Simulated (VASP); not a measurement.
# LaMg3 (P4/mmm) in VASP: a series of runs, part 2 of 2

VASP 6.6.1. The steps go on from the part before.

## Step 4: Single point, LDA

This run uses another cell than the first one, of 28.61 Å³/atom, 1.041 times its volume.

INCAR reads:

```
ALGO = Normal
EDIFF = 1E-7
ENCUT = 520
GGA = CA
ISIF = 2
ISMEAR = 1
LASPH = T
LCHARG = F
LREAL = F
LWAVE = F
NBANDS = 16
NELM = 100
PREC = Accurate
SIGMA = 0.15
```

KPOINTS reads:

```
k-points
0
Gamma
  5 5 5
```

POSCAR reads:

```
LaMg3
1.0
    4.7841284405      0.0000000000      0.0000000000
    0.0000000000      4.7841284405      0.0000000000
    0.0000000000      0.0000000000      4.9997591043
La Mg
1 3
Direct
    0.0000000000      0.0000000000      0.0000000000
    0.5000000000      0.0000000000      0.5000000000
    0.5000000000      0.5000000000      0.0000000000
    0.0000000000      0.5000000000      0.5000000000
```

Potentials or basis: VASP PAW LDA potentials, release 64 (La, Mg).

On the command line:

```bash
cat potpaw_LDA.64/La/POTCAR potpaw_LDA.64/Mg/POTCAR > POTCAR
mpirun -np 1 vasp_std > vasp.out
```

OUTCAR:

```text
EDIFF = 1E-7
   ENCUT = 520
   GGA = CA
   ISIF = 2
   ISMEAR = 1
   LASPH = T
   LREAL = F
   NELM = 100
   PREC = Accurate

 ion  position               nearest neighbor table
   1  0.000  0.000  0.000-   3 3.38   3 3.38   3 3.38   3 3.38   4 3.46   2 3.46   4 3.46   4 3.46
                             2 3.46   4 3.46   2 3.46   2 3.46
   2  0.500  0.000  0.500-   4 3.38   4 3.38   4 3.38   4 3.38   3 3.46   3 3.46   3 3.46   3 3.46
                             1 3.46   1 3.46   1 3.46   1 3.46
   3  0.500  0.500  0.000-   1 3.38   1 3.38   1 3.38   1 3.38   4 3.46   2 3.46   2 3.46   2 3.46
                             4 3.46   4 3.46   4 3.46   2 3.46
   4  0.000  0.500  0.500-   2 3.38   2 3.38   2 3.38   2 3.38   3 3.46   1 3.46   1 3.46   1 3.46
                             3 3.46   3 3.46   3 3.46   1 3.46

  LATTYP: Found a simple tetragonal cell.
 ALAT       =     4.7841284405
 C/A-ratio  =     1.0450720892

  Lattice vectors:

 A1 = (   4.7841284405,   0.0000000000,   0.0000000000)
 A2 = (   0.0000000000,   4.7841284405,   0.0000000000)
 A3 = (   0.0000000000,   0.0000000000,   4.9997591043)

Analysis of symmetry for initial positions (statically):
=====================================================================
 Subroutine PRICEL returns:
 Original cell was already a primitive cell.

 Routine SETGRP: Setting up the symmetry group for a
 simple tetragonal supercell.

 Subroutine GETGRP returns: Found 16 space group operations
 (whereof 16 operations were pure point group operations)
 out of a pool of 16 trial point group operations.

The static configuration has the point symmetry D_4h.

Analysis of symmetry for dynamics (positions and initial velocities):
=====================================================================
 Subroutine PRICEL returns:
 Original cell was already a primitive cell.

 Routine SETGRP: Setting up the symmetry group for a
 simple tetragonal supercell.

 Subroutine GETGRP returns: Found 16 space group operations
 (whereof 16 operations were pure point group operations)
 out of a pool of 16 trial point group operations.

The dynamic configuration has the point symmetry D_4h.

 Subroutine INISYM returns: Found 16 space group operations
 (whereof 16 operations are pure point group operations),
 and found     1 'primitive' translations

----------------------------------------------------------------------------------------

                                     Primitive cell

  volume of cell :     114.4339

  direct lattice vectors                    reciprocal lattice vectors
     4.784128440  0.000000000  0.000000000     0.209024488  0.000000000  0.000000000
     0.000000000  4.784128440  0.000000000     0.000000000  0.209024488  0.000000000
     0.000000000  0.000000000  4.999759104     0.000000000  0.000000000  0.200009636

  length of vectors
     4.784128440  4.784128440  4.999759104     0.209024488  0.209024488  0.200009636

  position of ions in fractional coordinates (direct lattice)
     0.000000000  0.000000000  0.000000000
     0.500000000  0.000000000  0.500000000
[... 32 lines left out ...]
 ===========================================

 Found     18 irreducible k-points:

 Following reciprocal coordinates:
            Coordinates               Weight
  0.000000  0.000000  0.000000      1.000000
  0.200000  0.000000  0.000000      4.000000
  0.400000  0.000000  0.000000      4.000000
  0.200000  0.200000  0.000000      4.000000
  0.400000  0.200000  0.000000      8.000000
  0.400000  0.400000  0.000000      4.000000
[... 10 lines left out ...]
  0.400000  0.200000  0.400000     16.000000
  0.400000  0.400000  0.400000      8.000000
   k-points           NKPTS =     18   k-points in BZ     NKDIM =     18   number of bands    NBANDS=     16
   number of dos      NEDOS =    301   number of ions     NIONS =      4
   total plane-waves  NPLWV =  51840
   dimension x,y,z NGX =    36 NGY =   36 NGZ =   40
   dimension x,y,z NGXF=    72 NGYF=   72 NGZF=   80
   ions per type =               1   3
   NGX,Y,Z   is equivalent  to a cutoff of  12.51, 12.51, 13.30 a.u.
   NGXF,Y,Z  is equivalent  to a cutoff of  25.02, 25.02, 26.60 a.u.
 SYSTEM =  unknown system
   PREC   = accura    normal or accurate (medium, high low for compatibility)
   ISTART =      0    job   : 0-new  1-cont  2-samecut
   ICHARG =      2    charge: 1-file 2-atom 10-const
   ISPIN  =      1    spin polarized calculation?
   LNONCOLLINEAR =      F non collinear calculations
   LSORBIT =      F    spin-orbit coupling
   LASPH  =      T    aspherical Exc in radial PAW
   ENCUT  =  520.0 eV  38.22 Ry    6.18 a.u.   8.90  8.90  9.30*2*pi/ulx,y,z
   NELM   =    100;   NELMIN=  2; NELMDL= -5     # of ELM steps
   EDIFF  = 0.1E-06   stopping-criterion for ELM
   LREAL  =      F    real-space projection
   EDIFFG = 0.1E-05   stopping-criterion for IOM
   NSW    =      0    number of steps for IOM
   IBRION =     -1    ionic relax: 0-MD 1-quasi-New 2-CG
   NFREE  =      0    steps in history (QN), initial steepest desc. (CG)
   ISIF   =      2    stress and relaxation
   ISYM   =      2    0-nonsym 1-usesym 2-fastsym
   POTIM  = 0.5000    time-step for ionic-motion
   TEBEG  =    0.0;   TEEND  =   0.0 temperature during run
   PSTRESS=    0.0 pullay stress
   NELECT =      17.0000    total number of electrons
   NUPDOWN=      -1.0000    fix difference up-down
   EMIN   =  10.00;   EMAX   =-10.00  energy-range for DOS
   EFERMI =   0.00;   METHOD = LEGACY
   ISMEAR =     1;   SIGMA  =   0.15  broadening in eV -4-tet -1-fermi 0-gaus
   EFERMI_NEDOS =   21; number of points for ismear=-14 and -15
   IALGO  =     38    algorithm
   IMIX   =      4    mixing-type and parameters
     AMIX     =   0.40;   BMIX     =  1.00
     AMIX_MAG =   1.60;   BMIX_MAG =  1.00
  volume/ion in A,a.u.               =      28.61       193.06
  Fermi-wavevector in a.u.,A,eV,Ry     =   0.867041  1.638470 10.228313  0.751760
  Thomas-Fermi vector in A             =   1.985517
   LORBIT       =      0    0 simple, 1 ext, 2 COOP (PROOUT), +10 PAW based schemes
   GGA     = CA    functional components
   LHFCALC =     F    Hartree Fock is set to
   AEXX    =    0.0000 exact exchange contribution
   IVDW    =     0    specifies the selected vdW correction
   LEPSILON=     F    determine dielectric tensor
   LRPA    =     F    only Hartree local field effects (RPA)
 non-spin polarized calculation
 Methfessel and Paxton  Order N= 1 SIGMA  =   0.15
  energy-cutoff  :      520.00
  volume of cell :      114.43
 maximum number of plane-waves:      3102
 NGX is ok and might be reduce to    36
   NGX = 17   NGY = 17   NGZ = 19

 number of electron      16.9999997 magnetization

 Free energy of the ion-electron system (eV)
  ---------------------------------------------------
  ext. energy  EPLUGINS =         0.00000000
  ---------------------------------------------------
  free energy    TOTEN  =       -11.07856139 eV

  energy without entropy =      -11.08299460  energy(sigma->0) =      -11.08003913

 E-fermi :   3.5566     XC(G=0):  -8.7853

 val. band max:        3.5537927805   @ k =   0.0000   0.0000   0.4000
 cond. band min:       3.5801442826   @ k =   0.4000   0.4000   0.4000
 fundamental gap:      0.0263515022
 Fermi energy:         3.5566279546

 k-point     1 :       0.0000    0.0000    0.0000
  band No.  band energies     occupation
      1     -29.1852      2.00000
      2     -12.9048      2.00000
      3     -12.8886      2.00000
      4     -12.8886      2.00000
      5      -1.8748      2.00000
      6       2.2982      2.00000
[... 319 lines left out ...]
      3     -12.9564      2.00000
      4     -12.9411      2.00000
      5       0.7496      2.00000
      6       1.4152      2.00000
[... 8 lines left out ...]
     15       5.1724     -0.00000
     16       5.1790     -0.00000

------------------------ aborting loop because EDIFF is reached ----------------------------------------

  FORCE on cell =-STRESS in cart. coord.  units (eV):
  Direction    XX          YY          ZZ          XY          YZ          ZX
  --------------------------------------------------------------------------------------
  -------------------------------------------------------------------------------------
  Total       -2.2318416     -2.2318416     -2.2974223      0.0000000      0.0000000     -0.0000000
  in kB      -31.2477828    -31.2477828    -32.1659716      0.0000000      0.0000000     -0.0000000
  external PRESSURE =     -31.5538458 kB  Pullay stress =       0.0000000 kB

 VOLUME and BASIS-vectors are now :
 -----------------------------------------------------------------------------
  energy-cutoff  :      520.00
  volume of cell :      114.43
      direct lattice vectors                 reciprocal lattice vectors
     4.784128440  0.000000000  0.000000000     0.209024488  0.000000000  0.000000000
     0.000000000  4.784128440  0.000000000     0.000000000  0.209024488  0.000000000
     0.000000000  0.000000000  4.999759104     0.000000000  0.000000000  0.200009636

 POSITION                                       TOTAL-FORCE (eV/Angst)
 -----------------------------------------------------------------------------------
      0.00000      0.00000      0.00000         0.000000      0.000000      0.000000
      2.39206      0.00000      2.49988         0.000000      0.000000      0.000000
      2.39206      2.39206      0.00000         0.000000      0.000000      0.000000
      0.00000      2.39206      2.49988         0.000000      0.000000      0.000000
 -----------------------------------------------------------------------------------
    total drift:                                0.000000     -0.000000     -0.000000

  FREE ENERGIE OF THE ION-ELECTRON SYSTEM (eV)
  ---------------------------------------------------
  free  energy   TOTEN  =       -11.0785613936 eV

  energy  without entropy=      -11.0829946044  energy(sigma->0) =      -11.08003913
```

OSZICAR:

```text
N       E                     dE             d eps       ncg     rms          rms(c)
DAV:   1     0.121149907133E+03    0.12115E+03   -0.52599E+03   576   0.103E+03
DAV:   2     0.518180015528E+01   -0.11597E+03   -0.11002E+03   744   0.159E+02
DAV:   3    -0.103273553893E+02   -0.15509E+02   -0.14962E+02   840   0.845E+01
DAV:   4    -0.114338652649E+02   -0.11065E+01   -0.10910E+01  1000   0.211E+01
DAV:   5    -0.114858738214E+02   -0.52009E-01   -0.51879E-01   800   0.412E+00    0.289E+00
DAV:   6    -0.111261392818E+02    0.35973E+00   -0.17541E+00  1048   0.657E+00    0.164E+00
DAV:   7    -0.110906946497E+02    0.35445E-01   -0.79022E-02   848   0.152E+00    0.845E-01
DAV:   8    -0.110789764349E+02    0.11718E-01   -0.33288E-02   984   0.103E+00    0.106E-01
DAV:   9    -0.110786455006E+02    0.33093E-03   -0.19882E-03   856   0.249E-01    0.503E-02
DAV:  10    -0.110785623712E+02    0.83129E-04   -0.32196E-04   984   0.974E-02    0.980E-03
DAV:  11    -0.110785613634E+02    0.10078E-05   -0.21684E-05  1000   0.362E-02    0.278E-03
DAV:  12    -0.110785613936E+02   -0.30196E-07   -0.88298E-07   944   0.492E-03
   1 F= -.11078561E+02 E0= -.11080039E+02  d E =0.443321E-02
```

stdout:

```text
POSCAR found type information on POSCAR LaMg
 POSCAR found :  2 types and       4 ions
 scaLAPACK will be used
 LDA part: xc-table for (Slater(with rela. corr.)+CA(PZ))
 , standard interpolation
 POSCAR, INCAR and KPOINTS ok, starting setup
 FFT: planning ... GRIDC
 FFT: planning ... GRID_SOFT
 FFT: planning ... GRID
 WAVECAR not read
 entering main loop
```

Run time: 36 s. Hardware: 1 thread of Intel Xeon Platinum 8259CL at 2.50GHz (Skylake/Cascade Lake), shared host; peak memory 0.2 GiB.

Results:

| Property | Result |
| --- | --- |
| Free energy | -11.0786 eV |
| Pressure | -3.2 GPa |

Caveat: spin-orbit coupling is left out, which moves the levels of the heavy elements.

## Step 5: Single point, LDA

This run uses another cell than the first one, of 29.17 Å³/atom, 1.061 times its volume.

INCAR reads:

```
ALGO = Normal ; EDIFF = 1E-7
ENCUT = 520 ; ISIF = 2
ISMEAR = 1 ; LASPH = T
LCHARG = F ; LREAL = F
LWAVE = F ; NBANDS = 16
NELM = 100 ; PREC = Accurate
SIGMA = 0.15
```

KPOINTS is that of step 4.

POSCAR reads:

```
LaMg3
1.0
    4.8151950800      0.0000000000      0.0000000000
    0.0000000000      4.8151950800      0.0000000000
    0.0000000000      0.0000000000      5.0322259823
La Mg
1 3
Direct
    0.0000000000      0.0000000000      0.0000000000
    0.5000000000      0.0000000000      0.5000000000
    0.5000000000      0.5000000000      0.0000000000
    0.0000000000      0.5000000000      0.5000000000
```

On the command line:

```bash
cat potpaw_LDA.64/La/POTCAR potpaw_LDA.64/Mg/POTCAR > POTCAR
mpirun -np 1 vasp_std > vasp.out
```

Wall time 36 s (1 thread of Intel Xeon Platinum 8259CL at 2.50GHz (Skylake/Cascade Lake), shared host); peak memory 0.2 GiB.

The run converged. Its results:

```yaml
Free_energy: -11.0310 eV
Pressure: -3.7 GPa
```

Levels at points of the mesh, in eV from the Fermi level:
```csv
k point,band 4,band 5,band 6,band 7,band 8,band 9,band 10,band 11,band 12,band 13
"(0.00, 0.00, 0.00)",-16.49,-5.38,-1.24,-1.01,0.37,0.69,0.69,1.37,1.37,1.37
```

Caveat: spin-orbit coupling is left out, which moves the levels of the heavy elements.

## Step 6: Single point, LDA

This run uses another cell than the first one, of 29.73 Å³/atom, 1.082 times its volume.

INCAR reads:

```
SYSTEM = LaMg3
ALGO = Normal ; EDIFF = 1E-6
ENCUT = 520 ; GGA = CA
ISIF = 2 ; ISMEAR = 1
LASPH = .TRUE. ; LCHARG = .FALSE.
LREAL = .FALSE. ; LWAVE = .FALSE.
NBANDS = 16 ; NELM = 80
PREC = Accurate ; SIGMA = 0.15
```

KPOINTS reads:

```
k-points
0
G
  5 5 5
  0 0 0
```

POSCAR reads:

```
LaMg3
1.0
    4.8458659393      0.0000000000      0.0000000000
    0.0000000000      4.8458659393      0.0000000000
    0.0000000000      0.0000000000      5.0642792412
La Mg
1 3
Direct
    0.0000000000      0.0000000000      0.0000000000
    0.5000000000      0.0000000000      0.5000000000
    0.5000000000      0.5000000000      0.0000000000
    0.0000000000      0.5000000000      0.5000000000
```

Potentials or basis: VASP PAW LDA potentials, release 64 (La, Mg).

On the command line:

```bash
cat potpaw_LDA.64/La/POTCAR potpaw_LDA.64/Mg/POTCAR > POTCAR
mpirun -np 1 vasp_std > vasp.out
```

It took 36 s on 1 thread of Intel Xeon Platinum 8259CL at 2.50GHz (Skylake/Cascade Lake), shared host; peak memory 0.2 GiB.

Results (log left out):

- Free energy: -10.9767 eV
- Pressure: -4.1 GPa

Levels at points of the mesh, in eV from the Fermi level:
| k point | band 4 | band 5 | band 6 | band 7 | band 8 | band 9 | band 10 | band 11 | band 12 | band 13 |
| --- | --- | --- | --- | --- | --- | --- | --- | --- | --- | --- |
| (0.00, 0.00, 0.00) | -16.53 | -5.32 | -1.22 | -0.98 | 0.36 | 0.67 | 0.67 | 1.32 | 1.33 | 1.33 |

Caveat: spin-orbit coupling is left out, which moves the levels of the heavy elements.

## Step 7: The runs side by side

| cell | gap on the mesh (eV) | pressure (GPa) |
| --- | --- | --- |
| a = 4.721, b = 4.721, c = 4.934 Å, 4 atoms | none | -2.0 |
| a = 4.753, b = 4.753, c = 4.967 Å, 4 atoms | none | -2.6 |
| a = 4.784, b = 4.784, c = 5.000 Å, 4 atoms | none | -3.2 |
| a = 4.815, b = 4.815, c = 5.032 Å, 4 atoms | none | -3.7 |
| a = 4.846, b = 4.846, c = 5.064 Å, 4 atoms | none | -4.1 |

Alike in all rows: task single point; level LDA; potentials or basis VASP PAW LDA potentials, release 64 (La, Mg); no spin polarisation; k mesh 5 × 5 × 5; cutoff (eV) 520; smearing methfessel-paxton 0.15 eV.

Caveats: spin-orbit coupling is left out, which moves the levels of the heavy elements.

Total energies depend on the potentials used, so only differences within one code and one set of settings carry meaning.
